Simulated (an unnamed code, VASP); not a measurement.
# Al36Ga13N48 (start site: Ga_i (6-fold void)): VASP beside the unnamed code, part 2 of 3

Wanted: the spread between two codes on one cell, functional and k mesh. Of the first pair: The structure shown is the start of the unnamed-code relaxation below; VASP solves that cell, so the two are compared at the walk's first step.

VASP 6.6.1 and the unnamed code.

So far: The starting structure; the unnamed code: relaxation, PBEsol.

## 3. VASP: single point, PBEsol, start cell, pair 1

Level of this step: PBEsol; plane waves and PAW (Al, Ga_d, N) (VASP).

The same cell, functional and mesh now go to VASP, with its own data sets.

Lines of VASP's logs that name or quote its potential files are left out.

File INCAR:

```
SYSTEM = Al36Ga13N48
PREC = Accurate
ENCUT = 520
EDIFF = 1E-06
NELM = 120
ISMEAR = 0
SIGMA = 0.01
LREAL = Auto
ALGO = Normal
GGA = PS
NELECT = 514
NBANDS = 328
LORBIT = 11
LWAVE = .FALSE.
LCHARG = .FALSE.
ISIF = 2
ISYM = 0
LASPH = .TRUE.
GGA_COMPAT = .FALSE.
EFERMI = MIDGAP
NCORE = 2
```

File POSCAR:

```
Al36Ga13N48
1.0
   10.0869203595      0.0000000000      0.0002527838
    0.0000000000      9.3901567821      0.0000000000
   -0.0064481587      0.0000000000     10.8360190400
Al Ga N
36 13 48
Direct
    0.2529573043      0.1703200529      0.0816020213
    0.9977984893      0.1661467467      0.4135345776
    0.9961574349      0.9977609533      0.1667688073
    0.2535764678      0.1703731937      0.5829006830
[... 2 atom lines left out ...]
    0.2527022963      0.4983127661      0.0800130673
[... 1 atom line left out ...]
    0.0024997329      0.3380532481      0.1669633803
[... 3 atom lines left out ...]
    0.2492588947      0.8381074121      0.0855469142
[... 5 atom lines left out ...]
    0.7549023949      0.1653286560      0.0839521571
    0.5008883437      0.1614969840      0.4163718582
    0.4972679995      0.0001362065      0.1693054702
[... 1 atom line left out ...]
    0.5014913766      0.1680763204      0.9217479403
    0.5037256146      0.9978328370      0.6628493028
[... 1 atom line left out ...]
    0.4973880369      0.4978285356      0.4143067903
    0.5048437674      0.3353584049      0.1643687942
[... 1 atom line left out ...]
    0.5042675096      0.5007046324      0.9202951280
    0.4959301590      0.3350083575      0.6667046828
[... 1 atom line left out ...]
    0.4963852741      0.8324813080      0.4199225292
    0.4983656628      0.6712651499      0.1669857735
[... 3 atom lines left out ...]
    0.2454175886      0.0009991313      0.3352384256
[... 1 atom line left out ...]
    0.2523008405      0.3312678448      0.3366052799
[... 3 atom lines left out ...]
    0.7510191098      0.9949159528      0.3337307863
[... 1 atom line left out ...]
    0.7451853797      0.3351944034      0.3321223981
[... 3 atom lines left out ...]
    0.4058738635      0.1616435205      0.2509766171
    0.0591901653      0.0016694077      0.3359848321
    0.0623224294      0.1703346427      0.0803922772
    0.3119225639      0.1718052251      0.4190437590
    0.3161900528      0.0001320532      0.1614229419
[... 2 atom lines left out ...]
    0.3089824230      0.1631529734      0.9210526354
    0.3114975222      0.9984062034      0.6587459132
    0.0581204706      0.3326170236      0.3370819389
[... 1 atom line left out ...]
    0.3079059216      0.5013822569      0.4211294895
    0.3078162581      0.3328846443      0.1661064993
[... 2 atom lines left out ...]
    0.3099938350      0.5033560259      0.9227635723
    0.3151192022      0.3304281358      0.6651969987
[... 2 atom lines left out ...]
    0.3087309369      0.8349641206      0.4226591833
[... 3 atom lines left out ...]
    0.3090048469      0.8296330062      0.9203064199
[... 1 atom line left out ...]
    0.5579421502      0.0015350116      0.3370007886
    0.5660888186      0.1656250301      0.0835633362
    0.8123421611      0.1649670007      0.4157285657
    0.8090694127      0.0042712812      0.1617099854
[... 1 atom line left out ...]
    0.5599230697      0.1715685944      0.5822455126
[... 2 atom lines left out ...]
    0.5531640937      0.3320083011      0.3370200953
    0.5591118220      0.5019878911      0.0873769843
[... 1 atom line left out ...]
    0.8070041109      0.3334108336      0.1648838006
[... 5 atom lines left out ...]
    0.5592455692      0.8308887893      0.0872369851
[... 5 atom lines left out ...]
    0.8081289937      0.6666523409      0.6598472826
```

File KPOINTS:

```
Points of the shifted mesh
1
Reciprocal
 0.2500000000  0.2500000000  0.2500000000 1
```

The projector-augmented-wave data sets are Al, Ga_d and N (PBE family, release 64).

On the command line:

```
> mpirun -np 8 vasp_std
```

Numbers of over 12 decimals in the logs are rounded to 6 here.

What it wrote:

```text
[banner, memory and clock lines left out]
running    8 mpi-ranks, on    1 nodes
[...]
|                                                                             |
|               ----> ADVICE to this user running VASP <----                  |
|                                                                             |
|     You enforced a specific xc type in the INCAR file but a different       |
|     [... a line on the potential file left out ...]
|     I HOPE YOU KNOW WHAT YOU ARE DOING!                                     |
|                                                                             |

 LDA part: xc-table for (Slater+PW92), standard interpolation
 POSCAR, INCAR and KPOINTS ok, starting setup
[...]
entering main loop
       N       E                     dE             d eps       ncg     rms          rms(c)
DAV:   1     0.749076152987E+04    0.74908E+04   -0.18553E+05   656   0.202E+03
DAV:   2     0.141551816216E+04   -0.60752E+04   -0.56775E+04   664   0.597E+02
DAV:   3    -0.582636738549E+03   -0.19982E+04   -0.18420E+04   936   0.251E+02
DAV:   4    -0.820338856789E+03   -0.23770E+03   -0.23420E+03   888   0.937E+01
DAV:   5    -0.834060389415E+03   -0.13722E+02   -0.13631E+02  1000   0.262E+01BRMIX: very serious problems
 the old and the new charge density differ
 old charge density:   517.00000 new  514.00000
    0.548E+01
DAV:   6    -0.732158670561E+03    0.10190E+03   -0.34449E+02  1224   0.647E+01    0.187E+01
DAV:   7    -0.733976753124E+03   -0.18181E+01   -0.50207E+01   832   0.159E+01    0.130E+01
DAV:   8    -0.733350152718E+03    0.62660E+00   -0.74583E+00  1016   0.163E+01    0.371E+00
DAV:   9    -0.733142763305E+03    0.20739E+00   -0.10515E+00   960   0.979E+00    0.134E+00
[...]
DAV:  19    -0.733166842394E+03   -0.14796E-05   -0.14249E-05   936   0.168E-02    0.131E-02
DAV:  20    -0.733166840905E+03    0.14893E-05   -0.82915E-06   736   0.166E-02    0.575E-03
DAV:  21    -0.733166841798E+03   -0.89286E-06   -0.50032E-06   648   0.955E-03
   1 F= -.73316684E+03 E0= -.73316684E+03  d E =0.000000E+00
```

From OUTCAR (step 3):

```text
  FREE ENERGIE OF THE ION-ELECTRON SYSTEM (eV)
  ---------------------------------------------------
  free  energy   TOTEN  =      -733.1668417979 eV

  energy  without entropy=     -733.1668417979  energy(sigma->0) =     -733.16684180
```

The run ends at a pressure of -0.93 GPa, with forces up to 12 eV/Å.

## 4. Differences

Known differences besides the potentials themselves: fixed occupations in the unnamed code, narrow Gaussian smearing in VASP; the cutoff is 420 eV in the unnamed code and 520 eV in VASP (PREC = Accurate, projectors in real space); the unnamed code makes its cores anew for this functional, VASP keeps those of its PBE data sets. Total energies have different zeros and are not compared.

Forces on 7 of the 97 atoms, those with the largest forces and the largest differences (eV/Å; atoms numbered as in POSCAR):

```tsv
atom	unnamed code x, y, z	VASP x, y, z
Al1	-3.890, -0.345, -3.210	-3.893, -0.347, -3.191
Al20	4.727, 1.098, 9.075	4.739, 1.109, 9.105
Al21	6.768, -8.279, -5.119	6.804, -8.315, -5.149
Al27	3.352, 5.241, -2.741	3.347, 5.228, -2.736
Ga37	-2.234, -3.166, 1.762	-2.279, -3.197, 1.782
Ga39	-3.808, 4.260, 1.250	-3.823, 4.269, 1.271
Ga49	-4.684, 2.766, -0.087	-4.701, 2.799, -0.110
```

The forces differ by 11 meV/Å r.m.s., which is 0.8 % of the r.m.s. force of 1.434 eV/Å (both taken over all components). The cell carries a charge of +3 e against a uniform background, so its pressure also hangs on how the neutralising background is counted, and in a defect's cell a gap may be the spacing between its levels.

## 5. The unnamed code: relaxation, PBEsol

This run makes the geometry at which the two programs are then compared.

The structure compared here is the end of the unnamed-code relaxation.

This is the run of step 2 again, met here at its other cell.

## 6. VASP: single point, PBEsol, relaxed atoms in a fixed cell, pair 2

The same cell, functional and mesh now go to VASP, with its own data sets.

INCAR is that of step 3.

File POSCAR:

```
Al36Ga13N48
1.0
   10.0869203600      0.0000000000      0.0002527800
    0.0000000000      9.3901567800      0.0000000000
   -0.0064481600      0.0000000000     10.8360190400
Al Ga N
36 13 48
Direct
    0.2379495575      0.1665622959      0.0709499600
    0.9946481914      0.1666406521      0.4198233043
    0.9962022329      0.9988887551      0.1647939923
    0.2500442656      0.1665701126      0.5858571678
[... 2 atom lines left out ...]
    0.2507555561      0.5009736275      0.0830360613
[... 1 atom line left out ...]
    0.9962045629      0.3343664040      0.1647939449
[... 3 atom lines left out ...]
    0.2507191513      0.8321637003      0.0830334789
[... 5 atom lines left out ...]
    0.7520240306      0.1665966613      0.0825746412
    0.5214050410      0.1666917240      0.4378604237
    0.5201573087      0.9837733015      0.1558731257
[... 1 atom line left out ...]
    0.4994554946      0.1666542518      0.9159968466
    0.5005604759      0.9969394667      0.6705912589
[... 1 atom line left out ...]
    0.4987843305      0.5006158916      0.4181992711
    0.5201326708      0.3494580677      0.1559209948
[... 2 atom lines left out ...]
    0.5005729504      0.3363114747      0.6705812050
[... 1 atom line left out ...]
    0.4987668152      0.8326793841      0.4181991783
    0.5003351402      0.6666189172      0.1660434616
[... 3 atom lines left out ...]
    0.2339472480      0.9864110841      0.3418319957
[... 1 atom line left out ...]
    0.2339586106      0.3467710481      0.3418436092
[... 3 atom lines left out ...]
    0.7514293383      0.9995315208      0.3332429736
[... 1 atom line left out ...]
    0.7514240462      0.3336796030      0.3332488593
[... 3 atom lines left out ...]
    0.3977193213      0.1665465216      0.2540960768
    0.0474551677      0.9996625306      0.3337469225
    0.0550129442      0.1666279051      0.0830024283
    0.3161377573      0.1666884540      0.4157429751
    0.3154840525      0.0067237415      0.1664286081
[... 2 atom lines left out ...]
    0.3124463710      0.1666601989      0.9169823379
    0.3122963633      0.9998715886      0.6617979879
    0.0474577011      0.3336013209      0.3337410935
[... 1 atom line left out ...]
    0.3116597557      0.5024241727      0.4219541979
    0.3155340539      0.3264019434      0.1665028871
[... 2 atom lines left out ...]
    0.3140477816      0.4987657594      0.9214128626
    0.3123075854      0.3333034157      0.6617716384
[... 2 atom lines left out ...]
    0.3116477935      0.8308512440      0.4219669641
    0.3119636892      0.6665889420      0.1643391302
[... 2 atom lines left out ...]
    0.3140559074      0.8345209558      0.9214490262
[... 1 atom line left out ...]
    0.5501907397      0.0060691708      0.3305473541
    0.5582367252      0.1666272903      0.0875925115
    0.8059388371      0.1666511036      0.4223429709
    0.8067126716      0.9988093423      0.1626477753
[... 1 atom line left out ...]
    0.5662451866      0.1666103366      0.5973839898
[... 2 atom lines left out ...]
    0.5502464588      0.3272922625      0.3305916487
    0.5667924711      0.5096849539      0.0780863847
[... 1 atom line left out ...]
    0.8067198440      0.3343983184      0.1626485620
[... 5 atom lines left out ...]
    0.5668334205      0.8235401279      0.0780983741
[... 5 atom lines left out ...]
    0.8118652943      0.6666027919      0.6620027457
```

KPOINTS is that of step 3.

On the command line:

```
> mpirun -np 8 vasp_std
```

What it wrote:

```text
[banner, memory and clock lines left out]
running    8 mpi-ranks, on    1 nodes
[...]
[... a notice as in an earlier step ...]

 LDA part: xc-table for (Slater+PW92), standard interpolation
 POSCAR, INCAR and KPOINTS ok, starting setup
[...]
entering main loop
       N       E                     dE             d eps       ncg     rms          rms(c)
DAV:   1     0.744376608746E+04    0.74438E+04   -0.18557E+05   656   0.202E+03
DAV:   2     0.143897331872E+04   -0.60048E+04   -0.55932E+04   664   0.597E+02
DAV:   3    -0.587877836430E+03   -0.20269E+04   -0.18749E+04   920   0.252E+02
DAV:   4    -0.828604284024E+03   -0.24073E+03   -0.23719E+03   904   0.938E+01
DAV:   5    -0.842153048011E+03   -0.13549E+02   -0.13444E+02  1024   0.257E+01BRMIX: very serious problems
 the old and the new charge density differ
 old charge density:   517.00000 new  514.00000
    0.548E+01
DAV:   6    -0.740943188143E+03    0.10121E+03   -0.35443E+02  1216   0.618E+01    0.187E+01
DAV:   7    -0.742432083326E+03   -0.14889E+01   -0.43466E+01   776   0.137E+01    0.132E+01
DAV:   8    -0.741810223243E+03    0.62186E+00   -0.56872E+00  1064   0.128E+01    0.285E+00
DAV:   9    -0.741642441914E+03    0.16778E+00   -0.99947E-01  1072   0.714E+00    0.941E-01
[...]
DAV:  18    -0.741668705042E+03   -0.30043E-05   -0.34845E-05   760   0.242E-02    0.530E-03
DAV:  19    -0.741668705728E+03   -0.68610E-06   -0.10475E-05   584   0.272E-02    0.273E-03
DAV:  20    -0.741668705968E+03   -0.23987E-06   -0.38100E-06   544   0.104E-02
   1 F= -.74166871E+03 E0= -.74166871E+03  d E =0.000000E+00
```

OUTCAR, selected parts (step 6):

```text
  FREE ENERGIE OF THE ION-ELECTRON SYSTEM (eV)
  ---------------------------------------------------
  free  energy   TOTEN  =      -741.6687059677 eV

  energy  without entropy=     -741.6687059677  energy(sigma->0) =     -741.66870597
```

The run ends at a pressure of -2.90 GPa, with forces up to 0.039 eV/Å.

## 7. Comparison

The two programs side by side:

```tsv
quantity	unnamed code	VASP	difference
gap on the k mesh (eV)	3.418	3.405	+0.013
```

The largest component of a force difference here is 26 meV/Å. A gap on the mesh is an upper bound, since the band edges may lie between its points. The cell carries a charge of +3 e against a uniform background, so its pressure also hangs on how the neutralising background is counted, and in a defect's cell a gap may be the spacing between its levels.

[end of part 2 of 3]

[Lines on the potential files, build, host, timing and source positions are cut from VASP's logs without a mark.]

[Logs are printed without paths, hosts, clocks, repeated set-up lines and the standing remarks that a program may print on its own settings, such as how far it seeks lower states.]

[Hosts, paths, dates, database ids (printed as entryN), source tags and the programs' standing remarks are cut or masked in the printed files.]

[VASP runs that did not converge can be left out without a line of their own.]
